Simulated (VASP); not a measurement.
Write the native input for VASP 6.6.1 that does the following.

```yaml
Task: single point
Functional: PBEsol
Potentials_or_basis: VASP PAW PBE potentials, release 64 (Hf_pv, Co)
Cutoff: 520 eV
k_mesh: 10 × 10 × 10
Occupations: fermi-dirac, width 0.1 eV
Spin: collinear spin, ferromagnetic start
Starting_moments: "[0.0, 1.8] μB"
Dipole_correction: no
Further_INCAR_settings: ALGO = Normal; EDIFF = 1e-07; NBANDS = 20
```

The structure of HfCo lies in POSCAR:

```
HfCo
1.0
    3.1640000000      0.0000000000      0.0000000000
    0.0000000000      3.1640000000      0.0000000000
    0.0000000000      0.0000000000      3.1640000000
Hf Co
1 1
Direct
    0.5000000000      0.5000000000      0.5000000000
    0.0000000000      0.0158027813      0.0000000000
```

One way to write it, as run:

INCAR

```
SYSTEM = HfCo
PREC = Accurate
ENCUT = 520
EDIFF = 1E-7
ISMEAR = -1
SIGMA = 0.1
LREAL = .FALSE.
LASPH = .TRUE.
NELM = 150
ALGO = Normal
ISIF = 2
LWAVE = .FALSE.
LCHARG = .FALSE.
ISPIN = 2
MAGMOM = 0 1.8
LORBIT = 11
LMAXMIX = 4
GGA = PS
NBANDS = 20
```

KPOINTS

```
Automatic mesh
0
G
  10 10 10
  0 0 0
```

Potentials or basis: VASP PAW PBE potentials, release 64 (Hf_pv, Co).

The run is started by

```console
$ cat potpaw_PBE.64/Hf_pv/POTCAR potpaw_PBE.64/Co/POTCAR > POTCAR
$ mpirun -np 1 vasp_std > vasp.out
```

It gave:

The pressure is -8.0 GPa, the largest force is 0.193 eV/Å and the net moment is -0.62 μB per cell. The site moments are Hf +0.07; Co -0.71 μB and the valence electrons inside the program's atomic spheres are Hf 8.44; Co 8.27.

Caveat: the cell stands under tension; the PAW data sets were made with another functional, which shifts forces and pressure a little.

Wall time 4.2 min on 1 thread of Intel Xeon 8259CL, on a shared host, peak memory 0.25 GiB.
